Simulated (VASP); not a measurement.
# BeIn15P16H (a cell with a defect) in VASP: further runs

BeIn15P16H (a cell with a defect) is run at these levels: HSE06; tasks: single point.

All numbers are computed with VASP 6.6.1; they aren't measurements. Logs are shortened: lines on timing, memory, paths and dates and some standing lists are left out, and cuts for length are marked.

### Step 1. The cell of the first run

The cell holds a defect, 33 atoms: a = 10.323 Å, b = 10.323 Å, c = 10.323 Å, α = 109.47°, β = 109.47°, γ = 109.47°.

### Step 2. Single point, HSE06

POSCAR

```
BeIn15P16H
1.0
   -5.9600683700      5.9600683700     -5.9600683700
    5.9600683700      5.9600683700      5.9600683700
    5.9600683700     -5.9600683700     -5.9600683700
In Be P H
15 1 16 1
Direct
    0.0093522260      0.0106448870      0.0038183690
    0.0093632290      0.2534418500      0.7610626700
   -0.0011350210      0.4998929540      0.5109333050
   -0.0011069740      0.7605278720      0.2502956620
    0.2475453560     -0.0043380550      0.7460586140
    0.2558186670      0.2571212710      0.4967747450
    0.2558225980      0.7463766750      0.0075124110
    0.4986242320     -0.0108250300      0.4930919340
    0.4971130940      0.2519896330      0.2503001660
    0.4971266740      0.4999004870      0.0024085380
    0.4986204270      0.7426910690      0.7395673540
    0.7517960280      0.0041109600      0.2503031830
    0.7382120270      0.2392546860     -0.0103387360
    0.7517881790      0.4999060310      0.7545307630
    0.7450182200      0.7477910980      0.4981962940
    0.3162149290      0.4999147980      0.2503145570
   -0.0017991400     -0.0041591790      0.7462333260
    0.0053844540      0.2513217310      0.5052054010
   -0.0337939860      0.4998838020      0.2502965600
    0.0053915660      0.7548012280      0.0017178080
    0.2539721010      0.0033796260      0.4988768770
    0.2552261680      0.2757357690      0.2502969750
    0.2552466020      0.4999166510      0.0261536820
    0.2539656700      0.7484714380      0.7537663220
    0.5022673540      0.0039483540      0.2502978190
    0.4942698610      0.2461412980     -0.0034546960
    0.5022617170      0.4998997360      0.7543577180
    0.4794049790      0.7240802400      0.4744775060
    0.7504981940     -0.0035676590     -0.0045868960
    0.7505026160      0.2450114780      0.7468420880
    0.7480361210      0.4998961400      0.5040409660
    0.7480593880      0.7536303200      0.2503027780
    0.0681148490      0.4998341330      0.2503015070
```

INCAR.step1

```
SYSTEM = BeIn15P16H
ALGO     = Normal         ! electronic algorithm
EDIFF    = 1E-5           ! SCF threshold, eV
ENCUT    = 520            ! plane-wave cutoff, eV
GGA      = PE             ! functional
ISIF     = 2              ! what is computed and relaxed
ISMEAR   = -1             ! smearing method
LASPH    = .TRUE.         ! aspherical terms in the spheres
LCHARG   = .FALSE.        ! write CHGCAR
LREAL    = Auto         
LUSENCCL = .FALSE.      
LWAVE    = .TRUE.         ! write WAVECAR
NBANDS   = 161            ! bands
NELM     = 60             ! most SCF steps
PREC     = Accurate       ! precision mode
SIGMA    = 0.01           ! smearing width, eV
```

INCAR.step2

```
SYSTEM = BeIn15P16H
ALGO     = Normal         ! electronic algorithm
EDIFF    = 1E-7           ! SCF threshold, eV
ENCUT    = 520            ! plane-wave cutoff, eV
GGA      = PE             ! functional
HFSCREEN = 0.2079         ! screening, 1/A
ISIF     = 2              ! what is computed and relaxed
ISMEAR   = -1             ! smearing method
ISTART   = 1            
LASPH    = .TRUE.         ! aspherical terms in the spheres
LCHARG   = .FALSE.        ! write CHGCAR
LHFCALC  = .TRUE.         ! exact exchange
LREAL    = Auto         
LUSENCCL = .FALSE.      
LWAVE    = .FALSE.        ! write WAVECAR
NBANDS   = 161            ! bands
NELM     = 60             ! most SCF steps
PREC     = Accurate       ! precision mode
PRECFOCK = Fast         
SIGMA    = 0.01           ! smearing width, eV
```

KPOINTS

```
k-points
0
G
  1 1 1
  0 0 0
```

Potentials or basis: VASP PAW PBE potentials, release 64 (In_d, Be, P, H).

The run is started by

```
$ cat potpaw_PBE.64/In_d/POTCAR potpaw_PBE.64/Be/POTCAR potpaw_PBE.64/P/POTCAR potpaw_PBE.64/H/POTCAR > POTCAR
$ cp INCAR.step1 INCAR
$ mpirun -np 1 vasp_gam > vasp.out
$ cp INCAR.step2 INCAR
$ mpirun -np 1 vasp_gam > vasp.out
```

OUTCAR:

```text
SYSTEM = BeIn15P16H
   EDIFF = 1E-7
   ENCUT = 520
   GGA = PE
   HFSCREEN = 0.2079
   ISIF = 2
   ISMEAR = -1
   ISTART = 1
   LASPH = .TRUE.
   LHFCALC = .TRUE.
   LREAL = Auto
   NELM = 60
   PREC = Accurate
   PRECFOCK = Fast

 ion  position               nearest neighbor table
   1  0.009  0.011  0.004-  17 2.57  29 2.60  22 2.61  20 2.62
   2  0.009  0.253  0.761-  17 2.57  30 2.60  23 2.61  18 2.62
   3  0.999  0.500  0.511-  31 2.57  18 2.57  24 2.57  19 2.60
   4  0.999  0.761  0.250-  32 2.57  20 2.57  21 2.57  19 2.60
   5  0.248  0.996  0.746-  26 2.57  17 2.58  21 2.60  24 2.60
   6  0.256  0.257  0.497-  27 2.57  18 2.60  22 2.61  21 2.62
   7  0.256  0.746  0.008-  25 2.57  20 2.60  23 2.61  24 2.62
   8  0.499  0.989  0.493-  25 2.57  21 2.60  28 2.61  30 2.62
   9  0.497  0.252  0.250-  25 2.58  22 2.59  31 2.59  26 2.59
  10  0.497  0.500  0.002-  27 2.58  23 2.59  32 2.59  26 2.59
  11  0.499  0.743  0.740-  27 2.57  24 2.60  28 2.61  29 2.62
  12  0.752  0.004  0.250-  32 2.57  25 2.58  29 2.60  18 2.60
  13  0.738  0.239  0.990-  26 2.57  29 2.57  30 2.57  19 2.60
  14  0.752  0.500  0.755-  31 2.57  27 2.58  20 2.60  30 2.60
  15  0.745  0.748  0.498-  17 2.58  28 2.59  31 2.59  32 2.59
  16  0.316  0.500  0.250-  23 2.19  28 2.19  22 2.19
  17  0.998  0.996  0.746-   1 2.57   2 2.57   5 2.58  15 2.58
  18  0.005  0.251  0.505-   3 2.57   6 2.60  12 2.60   2 2.62
  19  0.966  0.500  0.250-  33 1.05   3 2.60  13 2.60   4 2.60
  20  0.005  0.755  0.002-   4 2.57   7 2.60  14 2.60   1 2.62
  21  0.254  0.003  0.499-   4 2.57   8 2.60   5 2.60   6 2.62
  22  0.255  0.276  0.250-  16 2.19   9 2.59   1 2.61   6 2.61
[... 8 lines left out ...]
  31  0.748  0.500  0.504-   3 2.57  14 2.57  15 2.59   9 2.59
  32  0.748  0.754  0.250-   4 2.57  12 2.57  10 2.59  15 2.59
  33  0.068  0.500  0.250-  19 1.05

  LATTYP: Found a body centered cubic cell.
 ALAT       =    11.9201367400

  Lattice vectors:

 A1 = (  -5.9600683700,   5.9600683700,  -5.9600683700)
 A2 = (   5.9600683700,   5.9600683700,   5.9600683700)
 A3 = (   5.9600683700,  -5.9600683700,  -5.9600683700)

Analysis of symmetry for initial positions (statically):
=====================================================================
 Subroutine PRICEL returns:
 Original cell was already a primitive cell.

 Routine SETGRP: Setting up the symmetry group for a
 body centered cubic supercell.

 Subroutine GETGRP returns: Found  1 space group operations
 (whereof  1 operations were pure point group operations)
 out of a pool of 48 trial point group operations.

The static configuration has the point symmetry C_1 .

Analysis of symmetry for dynamics (positions and initial velocities):
=====================================================================
 Subroutine PRICEL returns:
 Original cell was already a primitive cell.

 Routine SETGRP: Setting up the symmetry group for a
 body centered cubic supercell.

 Subroutine GETGRP returns: Found  1 space group operations
 (whereof  1 operations were pure point group operations)
 out of a pool of 48 trial point group operations.

The dynamic configuration has the point symmetry C_1 .

 Subroutine INISYM returns: Found  1 space group operations
 (whereof  1 operations are pure point group operations),
 and found     1 'primitive' translations

----------------------------------------------------------------------------------------

                                     Primitive cell

  volume of cell :     846.8641

  direct lattice vectors                    reciprocal lattice vectors
    -5.960068370  5.960068370 -5.960068370     0.000000000  0.083891655 -0.083891655
     5.960068370  5.960068370  5.960068370     0.083891655  0.083891655  0.000000000
     5.960068370 -5.960068370 -5.960068370     0.083891655  0.000000000 -0.083891655

  length of vectors
    10.323141233 10.323141233 10.323141233     0.118640716  0.118640716  0.118640716

  position of ions in fractional coordinates (direct lattice)
     0.009352226  0.010644887  0.003818369
     0.009363229  0.253441850  0.761062670
     0.998864979  0.499892954  0.510933305
     0.998893026  0.760527872  0.250295662
     0.247545356  0.995661945  0.746058614
     0.255818667  0.257121271  0.496774745
[... 25 lines left out ...]
     0.748059388  0.753630320  0.250302778
     0.068114849  0.499834133  0.250301507

  ion indices of the primitive-cell ions
   primitive index   ion index
                 1           1
                 2           2
                 3           3
                 4           4
                 5           5
                 6           6
[... 25 lines left out ...]
                32          32
                33          33

----------------------------------------------------------------------------------------

 KPOINTS: k-points

Automatic generation of k-mesh.
 Grid dimensions read from file:
 generate k-points for:    1    1    1

 Generating k-lattice:

  Cartesian coordinates                     Fractional coordinates (reciprocal lattice)
     0.000000000  0.083891655 -0.083891655     1.000000000  0.000000000  0.000000000
     0.083891655  0.083891655  0.000000000     0.000000000  1.000000000  0.000000000
     0.083891655  0.000000000 -0.083891655     0.000000000  0.000000000  1.000000000

  Length of vectors
     0.118640716  0.118640716  0.118640716

  Shift w.r.t. Gamma in fractional coordinates (k-lattice)
     0.000000000  0.000000000  0.000000000

 Subroutine IBZKPT returns following result:
 ===========================================

 Found      1 irreducible k-points:

 Following reciprocal coordinates:
            Coordinates               Weight
  0.000000  0.000000  0.000000      1.000000
   k-points           NKPTS =      1   k-points in BZ     NKDIM =      1   number of bands    NBANDS=    161
   number of dos      NEDOS =    301   number of ions     NIONS =     33
   total plane-waves  NPLWV = 512000
   dimension x,y,z NGX =    80 NGY =   80 NGZ =   80
   dimension x,y,z NGXF=   160 NGYF=  160 NGZF=  160
   ions per type =              15   1  16   1
   NGX,Y,Z   is equivalent  to a cutoff of  12.88, 12.88, 12.88 a.u.
   NGXF,Y,Z  is equivalent  to a cutoff of  25.77, 25.77, 25.77 a.u.
 SYSTEM =  BeIn15P16H
   PREC   = accura    normal or accurate (medium, high low for compatibility)
   ISTART =      1    job   : 0-new  1-cont  2-samecut
   ICHARG =      0    charge: 1-file 2-atom 10-const
   ISPIN  =      1    spin polarized calculation?
   LNONCOLLINEAR =      F non collinear calculations
   LSORBIT =      F    spin-orbit coupling
   LASPH  =      T    aspherical Exc in radial PAW
   ENCUT  =  520.0 eV  38.22 Ry    6.18 a.u.  19.19 19.19 19.19*2*pi/ulx,y,z
   NELM   =     60;   NELMIN=  2; NELMDL=  0     # of ELM steps
   EDIFF  = 0.1E-06   stopping-criterion for ELM
   LREAL  =      T    real-space projection
   EDIFFG = 0.1E-05   stopping-criterion for IOM
   NSW    =      0    number of steps for IOM
   IBRION =     -1    ionic relax: 0-MD 1-quasi-New 2-CG
   NFREE  =      0    steps in history (QN), initial steepest desc. (CG)
   ISIF   =      2    stress and relaxation
   ISYM   =      3    0-nonsym 1-usesym 2-fastsym
   POTIM  = 0.5000    time-step for ionic-motion
   TEBEG  =    0.0;   TEEND  =   0.0 temperature during run
   PSTRESS=    0.0 pullay stress
   NELECT =     278.0000    total number of electrons
   NUPDOWN=      -1.0000    fix difference up-down
   EMIN   =  10.00;   EMAX   =-10.00  energy-range for DOS
   EFERMI =   0.00;   METHOD = LEGACY
   ISMEAR =    -1;   SIGMA  =   0.01  broadening in eV -4-tet -1-fermi 0-gaus
   EFERMI_NEDOS =   21; number of points for ismear=-14 and -15
   IALGO  =     38    algorithm
   IMIX   =      1    mixing-type and parameters
     AMIX     =   0.40;   BMIX     =  1.00
     AMIX_MAG =   1.60;   BMIX_MAG =  1.00
  volume/ion in A,a.u.               =      25.66       173.18
  Fermi-wavevector in a.u.,A,eV,Ry     =   1.129324  2.134113 17.352496  1.275372
  Thomas-Fermi vector in A             =   2.266017
   LORBIT       =      0    0 simple, 1 ext, 2 COOP (PROOUT), +10 PAW based schemes
   GGA     = PE    functional components
   LHFCALC =     T    Hartree Fock is set to
   PRECFOCK=fast      Normal, Fast or Accurate (Low or Medium for compatibility)
   ENCUT4O =  -1.0   cutoff for four orbital integrals eV
   NKREDX  =     1    reduce k-point grid by
   NKREDY  =     1    reduce k-point grid by
   NKREDZ  =     1    reduce k-point grid by
   AEXX    =    0.2500 exact exchange contribution
   HFSCREEN=    0.2079 screening length (either q_TF or 0.3 A-1)
   HFSCREENC=   0.2079 screening length for correlation (either q_TF or 0.3 A-1)
   ENCUTFOCK=  -1.0 apply spherical cutoff to Coloumb kernel
   IVDW    =     0    specifies the selected vdW correction
   LEPSILON=     F    determine dielectric tensor
   LRPA    =     F    only Hartree local field effects (RPA)
 non-spin polarized calculation
  energy-cutoff  :      520.00
  volume of cell :      846.86
 maximum number of plane-waves:     11416
 NGX is ok and might be reduce to    80
  NGX = 40; NGY = 40; NGZ = 40

 number of electron     278.0000001 magnetization

 Free energy of the ion-electron system (eV)
  ---------------------------------------------------
  ext. energy  EPLUGINS =         0.00000000
  ---------------------------------------------------
  free energy    TOTEN  =      -159.46268615 eV

  energy without entropy =     -159.46268615  energy(sigma->0) =     -159.46268615

 E-fermi :   4.2582     XC(G=0):  -7.4679

 val. band max:        3.9806311196   @ k =   0.0000   0.0000   0.0000
 cond. band min:       5.3717304747   @ k =   0.0000   0.0000   0.0000
 fundamental gap:      1.3910993552
 Fermi energy:         4.2582422198

 k-point     1 :       0.0000    0.0000    0.0000
  band No.  band energies     occupation
      1     -11.9668      2.00000
      2     -11.9387      2.00000
      3     -11.9387      2.00000
      4     -11.9196      2.00000
      5     -11.9083      2.00000
      6     -11.9083      2.00000
[... 143 lines left out ...]
    150       7.7326      0.00000
    151       7.7385      0.00000
 [bands above 151 left out]

------------------------ aborting loop because EDIFF is reached ----------------------------------------

  FORCE on cell =-STRESS in cart. coord.  units (eV):
  Direction    XX          YY          ZZ          XY          YZ          ZX
  --------------------------------------------------------------------------------------
  -------------------------------------------------------------------------------------
  Total       -7.7291737     -7.7331675     -7.7251822     -9.1388755     -9.0084404      9.1484303
  in kB      -14.6227795    -14.6303354    -14.6152280    -17.2897863    -17.0430169     17.3078630
  external PRESSURE =     -14.6227810 kB  Pullay stress =       0.0000000 kB

 VOLUME and BASIS-vectors are now :
 -----------------------------------------------------------------------------
  energy-cutoff  :      520.00
  volume of cell :      846.86
      direct lattice vectors                 reciprocal lattice vectors
    -5.960068370  5.960068370 -5.960068370     0.000000000  0.083891655 -0.083891655
     5.960068370  5.960068370  5.960068370     0.083891655  0.083891655  0.000000000
     5.960068370 -5.960068370 -5.960068370     0.083891655  0.000000000 -0.083891655

 POSITION                                       TOTAL-FORCE (eV/Angst)
 -----------------------------------------------------------------------------------
      0.03046      0.09643     -0.01505        -0.006195      0.011795     -0.002336
      5.99071     -2.96965     -3.08126        -0.012961      0.003757     -0.010555
      0.07129      5.88750     -6.01910        -0.012948      0.014955      0.075146
      0.07111      8.99449     -2.91245        -0.008061     -0.065572     -0.010023
      8.90539      2.96304      0.01227         0.010003      0.004953      0.001649
      2.96858      0.09635     -2.95305        -0.002062      0.013519     -0.010892
[... 25 lines left out ...]
      1.52502      7.45835     -1.45862         0.012082     -0.010599      0.011653
      4.06489      1.89320      1.08126       -10.933272     10.923243    -10.934375
 -----------------------------------------------------------------------------------
    total drift:                               -0.101982      0.106960     -0.083997

  FREE ENERGIE OF THE ION-ELECTRON SYSTEM (eV)
  ---------------------------------------------------
  free  energy   TOTEN  =      -159.4626861543 eV

  energy  without entropy=     -159.4626861543  energy(sigma->0) =     -159.46268615
```

It took 6.9 min on 1 × NVIDIA H100 80GB with 1 thread of AMD EPYC 7R13 (Zen 3), shared host; peak memory 1.7 GiB.

Results:

| Property | Result |
| --- | --- |
| Free energy | -159.4627 eV |
| Pressure | -1.5 GPa |
| Largest force | 18.932 eV/Å |
| Band gap on the k mesh | 1.39 eV |

Forces on the atoms (eV/Å):
```
In   -0.006   0.012  -0.002
In   -0.013   0.004  -0.011
In   -0.013   0.015   0.075
In   -0.008  -0.066  -0.010
In    0.010   0.005   0.002
In   -0.002   0.014  -0.011
In   -0.003   0.015  -0.008
In   -0.013   0.008   0.001
In   -0.011   0.007  -0.014
In   -0.009   0.012  -0.011
In   -0.014  -0.006  -0.012
In   -0.005  -0.011   0.002
In    0.069   0.008  -0.012
In    0.000   0.002   0.014
In   -0.005   0.009  -0.018
Be   -0.017   0.017  -0.018
P     0.002  -0.002   0.001
P     0.003  -0.006   0.005
P    10.813 -10.804  10.815
P     0.004  -0.005   0.005
P     0.005  -0.004   0.004
P     0.049   0.006   0.048
P     0.049  -0.049  -0.005
P     0.006  -0.004   0.005
P     0.002  -0.002   0.001
P     0.010  -0.012   0.011
P     0.003  -0.002   0.000
P    -0.006  -0.049   0.048
P     0.004  -0.006   0.003
P     0.005  -0.004   0.005
P     0.012  -0.013   0.010
P     0.012  -0.011   0.012
H   -10.933  10.923 -10.934
```

Levels at points of the mesh, in eV from the valence-band top:
```tsv
k point	band 137	band 138	band 139	band 140	band 141	band 142
(0.00, 0.00, 0.00)	-0.13	0.00	0.00	1.39	2.29	2.65
```

Caveat: the k points lie up to 0.75 Å⁻¹ apart; the PAW data sets were made with another functional, which shifts forces and pressure a little; spin-orbit coupling is left out, which moves the levels of the heavy elements.

(Part 1 of 3 ends here.)
